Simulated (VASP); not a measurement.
# Hf7PO16 (a cell with a defect) in VASP: a series of runs

Hf7PO16 (a cell with a defect) is run at these levels: LDA, PBE; tasks: single point.

All numbers are computed with VASP 6.6.1; they aren't measurements. Logs are shortened: lines on timing, memory, paths and dates and some standing lists are left out, and cuts for length are marked.

## 1. The cell of the first run

The cell holds a defect, 24 atoms: a = 7.192 Å, b = 7.352 Å, c = 7.330 Å, α = 58.66°, β = 60.82°, γ = 60.52°.

## 2. Single point, LDA

INCAR reads:

```
  PREC = Accurate
  ENCUT = 520
  EDIFF = 1E-6
  ISMEAR = -1
  SIGMA = 0.01
  LREAL = False
  LASPH = True
  NELM = 120
  ALGO = Normal
  ISIF = 2
  LWAVE = False
  LCHARG = True
  LELF = True
  LVHAR = True
  NELECT = 172.0
  NBANDS = 104
  GGA_COMPAT = False
```

KPOINTS reads:

```
Automatic mesh
0
Gamma
  1 1 1
  0.25 0.25 0.25
```

POSCAR reads:

```
Hf7PO16
1.0
    0.0000000000      5.0697034780      5.1017273329
    5.2943205230      0.0000000000      5.1017273329
    5.2943205230      5.0697034780      0.0000000000
Hf P O
7 1 16
Direct
    0.2424998049      0.0016915671      0.0253723467
    0.2796465384      0.4666012016      1.0018372259
    0.7858426208      0.9662582986      0.4969199046
    0.2052127920      0.0278843008      0.5145202653
    0.7274920368      0.5211130084      0.0040486660
    0.2470442469      0.4912802896      0.4694534144
    0.7541755355      1.0073424142      0.9665448925
    0.6603043706      0.5747703517      0.4933904558
    0.0385744705      0.3284459343      0.0509704155
    0.5406999493      0.8276924518      0.5234634816
    0.4208106947      0.5028030795      0.6336574634
    0.9085403873      0.9619102198      0.1659925371
    0.1526334011      0.3650379105      0.3403781938
    0.6014673177      0.8852267049      0.8499440533
    0.3470900239      0.6486768574      0.1156759651
    0.8589750741      0.1239714902      0.6169493481
    0.1426009859      0.8613438798      0.3933599395
    0.6296841835      0.3500135215      0.9322775571
    0.4051737966      0.0912726051      0.1253858435
    0.9230374148      0.5949226102      0.6742512651
    0.2112109363      0.1578940346      0.7146509424
    0.6776339230      0.6701729395      0.2270840202
    0.0866606899      0.7820889641      0.8546812305
    0.5816719257      0.2763458244      0.3640431394
```

Potentials or basis: VASP PAW LDA potentials, release 64 (Hf_pv, P, O).

On the command line:

```bash
> cat potpaw_LDA.64/Hf_pv/POTCAR potpaw_LDA.64/P/POTCAR potpaw_LDA.64/O/POTCAR > POTCAR
> mpirun -np 1 vasp_std > vasp.out
```

OUTCAR:

```text
PREC = Accurate
   ENCUT = 520
   EDIFF = 1E-6
   ISMEAR = -1
   LREAL = False
   LASPH = True
   NELM = 120
   ISIF = 2
   NELECT = 172.0

 ion  position               nearest neighbor table
   1  0.242  0.002  0.025-  21 2.02  19 2.11  15 2.13   9 2.17  14 2.19  17 2.19  12 2.21   3 3.41
                             6 3.46   2 3.47   7 3.51   5 3.55   4 3.56   7 3.72   6 3.78   4 3.78
   2  0.280  0.467  0.002-  13 2.02  23 2.04  18 2.10   9 2.22  15 2.22  19 2.24  11 2.29   8 3.34
                             6 3.41   7 3.44   5 3.44   4 3.46   1 3.47   5 3.78   4 3.80
   3  0.786  0.966  0.497-  24 2.02  16 2.12  17 2.13  12 2.15  14 2.15  20 2.24  10 2.33   4 3.33
                             1 3.41   5 3.45   6 3.45   7 3.50   5 3.79   7 3.85
   4  0.205  0.028  0.515-  13 2.04  16 2.06  10 2.13  17 2.13  21 2.15  23 2.23  19 2.39   7 3.32
                             3 3.33   8 3.34   6 3.40   2 3.46   1 3.56   1 3.78   2 3.80
   5  0.727  0.521  0.004-  20 2.05   9 2.06  18 2.07  14 2.17  22 2.22  15 2.26  24 2.35   2 3.44
                             3 3.45   6 3.48   7 3.53   1 3.55   2 3.78   3 3.79   1 3.79   7 3.83
   6  0.247  0.491  0.469-  20 2.07  13 2.09  15 2.11  24 2.14  11 2.17  21 2.21  17 2.26   4 3.40
                             2 3.41   8 3.41   3 3.45   1 3.46   5 3.48   1 3.78
   7  0.754  0.007  0.967-  12 2.05  16 2.08  19 2.10  18 2.13  23 2.18  14 2.33  22 2.34   4 3.32
                             2 3.44   3 3.50   1 3.51   5 3.53   1 3.72   5 3.83   3 3.85
   8  0.660  0.575  0.493-  22 1.66  11 1.71  10 1.71   2 3.34   4 3.34   6 3.41
   9  0.039  0.328  0.051-   5 2.06   1 2.17   2 2.22
  10  0.541  0.828  0.523-   8 1.71   4 2.13   3 2.33
  11  0.421  0.503  0.634-   8 1.71   6 2.17   2 2.29
  12  0.909  0.962  0.166-   7 2.05   3 2.15   1 2.21
  13  0.153  0.365  0.340-   2 2.02   4 2.04   6 2.09
  14  0.601  0.885  0.850-   3 2.15   5 2.17   1 2.19   7 2.33
  15  0.347  0.649  0.116-   6 2.11   1 2.13   2 2.22   5 2.26
  16  0.859  0.124  0.617-   4 2.06   7 2.08   3 2.12
  17  0.143  0.861  0.393-   3 2.13   4 2.13   1 2.19   6 2.26
  18  0.630  0.350  0.932-   5 2.07   2 2.10   7 2.13
  19  0.405  0.091  0.125-   7 2.10   1 2.11   2 2.24   4 2.39
  20  0.923  0.595  0.674-   5 2.05   6 2.07   3 2.24
  21  0.211  0.158  0.715-   1 2.02   4 2.15   6 2.21
  22  0.678  0.670  0.227-   8 1.66   5 2.22   7 2.34
  23  0.087  0.782  0.855-   2 2.04   7 2.18   4 2.23
  24  0.582  0.276  0.364-   3 2.02   6 2.14   5 2.35

  LATTYP: Found a face centered orthorhombic cell.
 ALAT       =    10.1394069560
 B/A-ratio  =     1.0063167116
 C/A-ratio  =     1.0443057559

  Lattice vectors:

 A1 = (  -5.2943205230,   0.0000000000,  -5.1017273329)
 A2 = (  -5.2943205230,   5.0697034780,   0.0000000000)
 A3 = (   0.0000000000,   5.0697034780,  -5.1017273329)

Analysis of symmetry for initial positions (statically):
=====================================================================
 Subroutine PRICEL returns:
 Original cell was already a primitive cell.

 Routine SETGRP: Setting up the symmetry group for a
 face centered orthorhombic supercell.

 Subroutine GETGRP returns: Found  1 space group operations
 (whereof  1 operations were pure point group operations)
 out of a pool of  8 trial point group operations.

The static configuration has the point symmetry C_1 .

Analysis of symmetry for dynamics (positions and initial velocities):
=====================================================================
 Subroutine PRICEL returns:
 Original cell was already a primitive cell.

 Routine SETGRP: Setting up the symmetry group for a
 face centered orthorhombic supercell.

 Subroutine GETGRP returns: Found  1 space group operations
 (whereof  1 operations were pure point group operations)
 out of a pool of  8 trial point group operations.

The dynamic configuration has the point symmetry C_1 .

 Subroutine INISYM returns: Found  1 space group operations
 (whereof  1 operations are pure point group operations),
 and found     1 'primitive' translations

----------------------------------------------------------------------------------------

                                     Primitive cell

  volume of cell :     273.8672

  direct lattice vectors                    reciprocal lattice vectors
     0.000000000  5.069703478  5.101727333    -0.094440825  0.098625098  0.098006022
     5.294320523  0.000000000  5.101727333     0.094440825 -0.098625098  0.098006022
     5.294320523  5.069703478  0.000000000     0.094440825  0.098625098 -0.098006022

  length of vectors
     7.192323347  7.352377274  7.330192573     0.168080813  0.168080813  0.168080813

  position of ions in fractional coordinates (direct lattice)
     0.242499805  0.001691567  0.025372347
     0.279646538  0.466601202  0.001837226
     0.785842621  0.966258299  0.496919905
     0.205212792  0.027884301  0.514520265
     0.727492037  0.521113008  0.004048666
     0.247044247  0.491280290  0.469453414
[... 16 lines left out ...]
     0.086660690  0.782088964  0.854681230
     0.581671926  0.276345824  0.364043139

  ion indices of the primitive-cell ions
   primitive index   ion index
                 1           1
                 2           2
                 3           3
                 4           4
                 5           5
                 6           6
[... 16 lines left out ...]
                23          23
                24          24

----------------------------------------------------------------------------------------

 KPOINTS: Automatic mesh

Automatic generation of k-mesh.
 Grid dimensions read from file:
 generate k-points for:    1    1    1

 Generating k-lattice:

  Cartesian coordinates                     Fractional coordinates (reciprocal lattice)
    -0.094440825  0.098625098  0.098006022     1.000000000  0.000000000  0.000000000
     0.094440825 -0.098625098  0.098006022     0.000000000  1.000000000  0.000000000
     0.094440825  0.098625098 -0.098006022     0.000000000  0.000000000  1.000000000

  Length of vectors
     0.168080813  0.168080813  0.168080813

  Shift w.r.t. Gamma in fractional coordinates (k-lattice)
     0.250000000  0.250000000  0.250000000

 Subroutine IBZKPT returns following result:
 ===========================================

 Found      4 irreducible k-points:

 Following reciprocal coordinates:
            Coordinates               Weight
  0.250000  0.250000  0.250000      2.000000
  0.000000 -0.250000  0.000000      2.000000
  0.000000  0.000000 -0.250000      2.000000
 -0.250000  0.000000  0.000000      2.000000
   k-points           NKPTS =      4   k-points in BZ     NKDIM =      4   number of bands    NBANDS=    104
   number of dos      NEDOS =    301   number of ions     NIONS =     24
   total plane-waves  NPLWV = 169344
   dimension x,y,z NGX =    54 NGY =   56 NGZ =   56
   dimension x,y,z NGXF=   108 NGYF=  112 NGZF=  112
   ions per type =               7   1  16
   NGX,Y,Z   is equivalent  to a cutoff of  12.48, 12.66, 12.70 a.u.
   NGXF,Y,Z  is equivalent  to a cutoff of  24.96, 25.32, 25.40 a.u.
 SYSTEM =  unknown system
   PREC   = accura    normal or accurate (medium, high low for compatibility)
   ISTART =      0    job   : 0-new  1-cont  2-samecut
   ICHARG =      2    charge: 1-file 2-atom 10-const
   ISPIN  =      1    spin polarized calculation?
   LNONCOLLINEAR =      F non collinear calculations
   LSORBIT =      F    spin-orbit coupling
   LASPH  =      T    aspherical Exc in radial PAW
   ENCUT  =  520.0 eV  38.22 Ry    6.18 a.u.  13.37 13.67 13.63*2*pi/ulx,y,z
   NELM   =    120;   NELMIN=  2; NELMDL= -5     # of ELM steps
   EDIFF  = 0.1E-05   stopping-criterion for ELM
   LREAL  =      F    real-space projection
[... 7 lines left out ...]
   TEBEG  =    0.0;   TEEND  =   0.0 temperature during run
   PSTRESS=    0.0 pullay stress
   NELECT =     172.0000    total number of electrons
   NUPDOWN=      -1.0000    fix difference up-down
   EMIN   =  10.00;   EMAX   =-10.00  energy-range for DOS
   EFERMI =   0.00;   METHOD = LEGACY
   ISMEAR =    -1;   SIGMA  =   0.01  broadening in eV -4-tet -1-fermi 0-gaus
   EFERMI_NEDOS =   21; number of points for ismear=-14 and -15
   IALGO  =     38    algorithm
   IMIX   =      4    mixing-type and parameters
     AMIX     =   0.40;   BMIX     =  1.00
     AMIX_MAG =   1.60;   BMIX_MAG =  1.00
  volume/ion in A,a.u.               =      11.41        77.01
  Fermi-wavevector in a.u.,A,eV,Ry     =   1.401967  2.649333 26.742388  1.965510
  Thomas-Fermi vector in A             =   2.524775
   LORBIT       =      0    0 simple, 1 ext, 2 COOP (PROOUT), +10 PAW based schemes
   GGA     = CA    functional components
   LHFCALC =     F    Hartree Fock is set to
   AEXX    =    0.0000 exact exchange contribution
   IVDW    =     0    specifies the selected vdW correction
   LEPSILON=     F    determine dielectric tensor
   LRPA    =     F    only Hartree local field effects (RPA)
 non-spin polarized calculation
  energy-cutoff  :      520.00
  volume of cell :      273.87
 maximum number of plane-waves:      7389
 NGX is ok and might be reduce to    54
   NGX = 27   NGY = 27   NGZ = 27

 number of electron     171.9999995 magnetization

 Free energy of the ion-electron system (eV)
  ---------------------------------------------------
  ext. energy  EPLUGINS =         0.00000000
  ---------------------------------------------------
  free energy    TOTEN  =      -247.74191876 eV

  energy without entropy =     -247.74191876  energy(sigma->0) =     -247.74191876

 E-fermi :   4.6090     XC(G=0): -11.9368

 val. band max:        4.3728132812   @ k =  -0.2500   0.0000   0.0000
 cond. band min:       7.2164021801   @ k =  -0.2500   0.0000   0.0000
 fundamental gap:      2.8435888989
 Fermi energy:         4.6090488805

 k-point     1 :       0.2500    0.2500    0.2500
  band No.  band energies     occupation
      1     -26.5348      2.00000
      2     -26.4759      2.00000
      3     -26.4743      2.00000
      4     -26.4320      2.00000
      5     -26.3937      2.00000
      6     -26.3738      2.00000
[... 393 lines left out ...]
     97       8.6345      0.00000
     98       8.7456      0.00000
 [bands above 98 left out]

------------------------ aborting loop because EDIFF is reached ----------------------------------------

  FORCE on cell =-STRESS in cart. coord.  units (eV):
  Direction    XX          YY          ZZ          XY          YZ          ZX
  --------------------------------------------------------------------------------------
  -------------------------------------------------------------------------------------
  Total      -13.8449047     -9.5292558    -13.9084677     -0.0938844      0.3461694      0.0275033
  in kB      -80.9954319    -55.7480316    -81.3672882     -0.5492422      2.0251595      0.1608997
  external PRESSURE =     -72.7035839 kB  Pullay stress =       0.0000000 kB

 VOLUME and BASIS-vectors are now :
 -----------------------------------------------------------------------------
  energy-cutoff  :      520.00
  volume of cell :      273.87
      direct lattice vectors                 reciprocal lattice vectors
     0.000000000  5.069703478  5.101727333    -0.094440825  0.098625098  0.098006022
     5.294320523  0.000000000  5.101727333     0.094440825 -0.098625098  0.098006022
     5.294320523  5.069703478  0.000000000     0.094440825  0.098625098 -0.098006022

 POSITION                                       TOTAL-FORCE (eV/Angst)
 -----------------------------------------------------------------------------------
      0.14329      1.35803      1.24580         0.170524      0.174898      0.102124
      2.48006      1.42704      3.80715        -0.013006      0.109401     -0.103473
      7.74653      6.50323      8.93874         0.088797      0.075629      0.067512
      2.87166      3.64883      1.18920         0.097715     -0.384212      0.161473
      2.78037      3.70869      6.37004        -0.015828      0.059477     -0.154502
      5.08643      3.63243      3.76673        -0.232663      0.066589     -0.129857
[... 16 lines left out ...]
      8.66559      4.77232      4.43212         0.054235      0.148579      0.131533
      3.39042      4.79449      4.37737         0.019058      0.009894      0.214093
 -----------------------------------------------------------------------------------
    total drift:                               -0.000295      0.000878      0.000100

  FREE ENERGIE OF THE ION-ELECTRON SYSTEM (eV)
  ---------------------------------------------------
  free  energy   TOTEN  =      -247.7419187638 eV

  energy  without entropy=     -247.7419187638  energy(sigma->0) =     -247.74191876
```

It took 3.7 min on 1 thread of Intel Xeon (Emerald Rapids), shared host; peak memory 0.37 GiB.

Results:

```yaml
Free_energy: -247.7419 eV
Largest_force: 0.592 eV/Å
```

Forces in eV/Å, atoms in the order of the input:
```
Hf   0.171  0.175  0.102
Hf  -0.013  0.109 -0.103
Hf   0.089  0.076  0.068
Hf   0.098 -0.384  0.161
Hf  -0.016  0.059 -0.155
Hf  -0.233  0.067 -0.130
Hf  -0.055 -0.070  0.070
P    0.039 -0.327 -0.052
O   -0.013 -0.077  0.147
O   -0.090 -0.085 -0.119
O    0.086 -0.165 -0.002
O    0.100 -0.063  0.025
O   -0.259  0.395  0.005
O   -0.044  0.160  0.003
O    0.073 -0.005 -0.019
O   -0.172  0.408 -0.392
O    0.035 -0.111 -0.104
O    0.138  0.066 -0.174
O   -0.016 -0.282  0.101
O    0.108 -0.129  0.257
O   -0.059  0.095 -0.088
O   -0.042 -0.070  0.052
O    0.054  0.149  0.132
O    0.019  0.010  0.214
```

Levels at points of the mesh, in eV from the Fermi level:
| k point | band 82 | band 83 | band 84 | band 85 | band 86 | band 87 | band 88 | band 89 | band 90 | band 91 |
| --- | --- | --- | --- | --- | --- | --- | --- | --- | --- | --- |
| (0.25, 0.25, 0.25) | -2.00 | -1.95 | -1.86 | -1.65 | -0.27 | 2.65 | 2.87 | 3.02 | 3.23 | 3.35 |

Caveat: the cell carries a net charge on a neutralising background, which shifts energy and pressure; the cell is charged against a uniform background, so pressure and absolute levels hang on convention; spin-orbit coupling is left out, which moves the levels of the heavy elements.

## 3. Single point, PBE

INCAR reads:

```
SYSTEM = Hf7PO16
ALGO = Normal
EDIFF = 1E-6
ENCUT = 520
GGA = PE
GGA_COMPAT = .FALSE.
ISIF = 2
ISMEAR = -1
LASPH = .TRUE.
LCHARG = .FALSE.
LREAL = .FALSE.
LWAVE = .FALSE.
NBANDS = 104
NELECT = 172.0
NELM = 120
PREC = Accurate
SIGMA = 0.01
```

KPOINTS reads:

```
k-points
0
G
  1 1 1
  0 0 0
```

POSCAR is that of step 2.

Potentials or basis: VASP PAW PBE potentials, release 64 (Hf_pv, P, O).

On the command line:

```bash
> cat potpaw_PBE.64/Hf_pv/POTCAR potpaw_PBE.64/P/POTCAR potpaw_PBE.64/O/POTCAR > POTCAR
> mpirun -np 1 vasp_gam > vasp.out
```

Run time: 87 s. Hardware: 1 thread of Intel Xeon 8481C, shared host; peak memory 0.41 GiB.

The run converged. Its results:

```yaml
Free_energy: -226.2360 eV
Largest_force: 0.480 eV/Å
```

Forces in eV/Å, atoms in the order of the input:
```
Hf  -0.023  0.171  0.399
Hf   0.044  0.016  0.091
Hf   0.063  0.002  0.349
Hf  -0.082 -0.414  0.229
Hf  -0.079  0.082 -0.050
Hf  -0.138 -0.136  0.144
Hf   0.048 -0.039  0.346
P   -0.130 -0.067  0.022
O    0.147  0.033 -0.007
O    0.025  0.010 -0.025
O    0.091 -0.130 -0.201
O    0.030 -0.035 -0.176
O   -0.118  0.378 -0.125
O    0.051  0.016 -0.112
O    0.101 -0.079 -0.058
O   -0.013  0.204 -0.322
O    0.005 -0.011 -0.276
O    0.037  0.088 -0.161
O   -0.025 -0.235 -0.015
O   -0.020  0.046  0.064
O    0.085  0.062 -0.246
O   -0.035 -0.070  0.024
O   -0.029  0.088  0.033
O   -0.037  0.021  0.072
```

Levels at points of the mesh, in eV from the Fermi level:
| k point | band 84 | band 85 | band 86 | band 87 | band 88 | band 89 |
| --- | --- | --- | --- | --- | --- | --- |
| (0.00, 0.00, 0.00) | -1.71 | -1.48 | -0.27 | 2.96 | 3.16 | 3.26 |

Caveat: the k points lie up to 1.06 Å⁻¹ apart, too coarse for converged energies, forces and pressures; the cell carries a net charge on a neutralising background, which shifts energy and pressure; the cell is charged against a uniform background, so pressure and absolute levels hang on convention; spin-orbit coupling is left out, which moves the levels of the heavy elements.
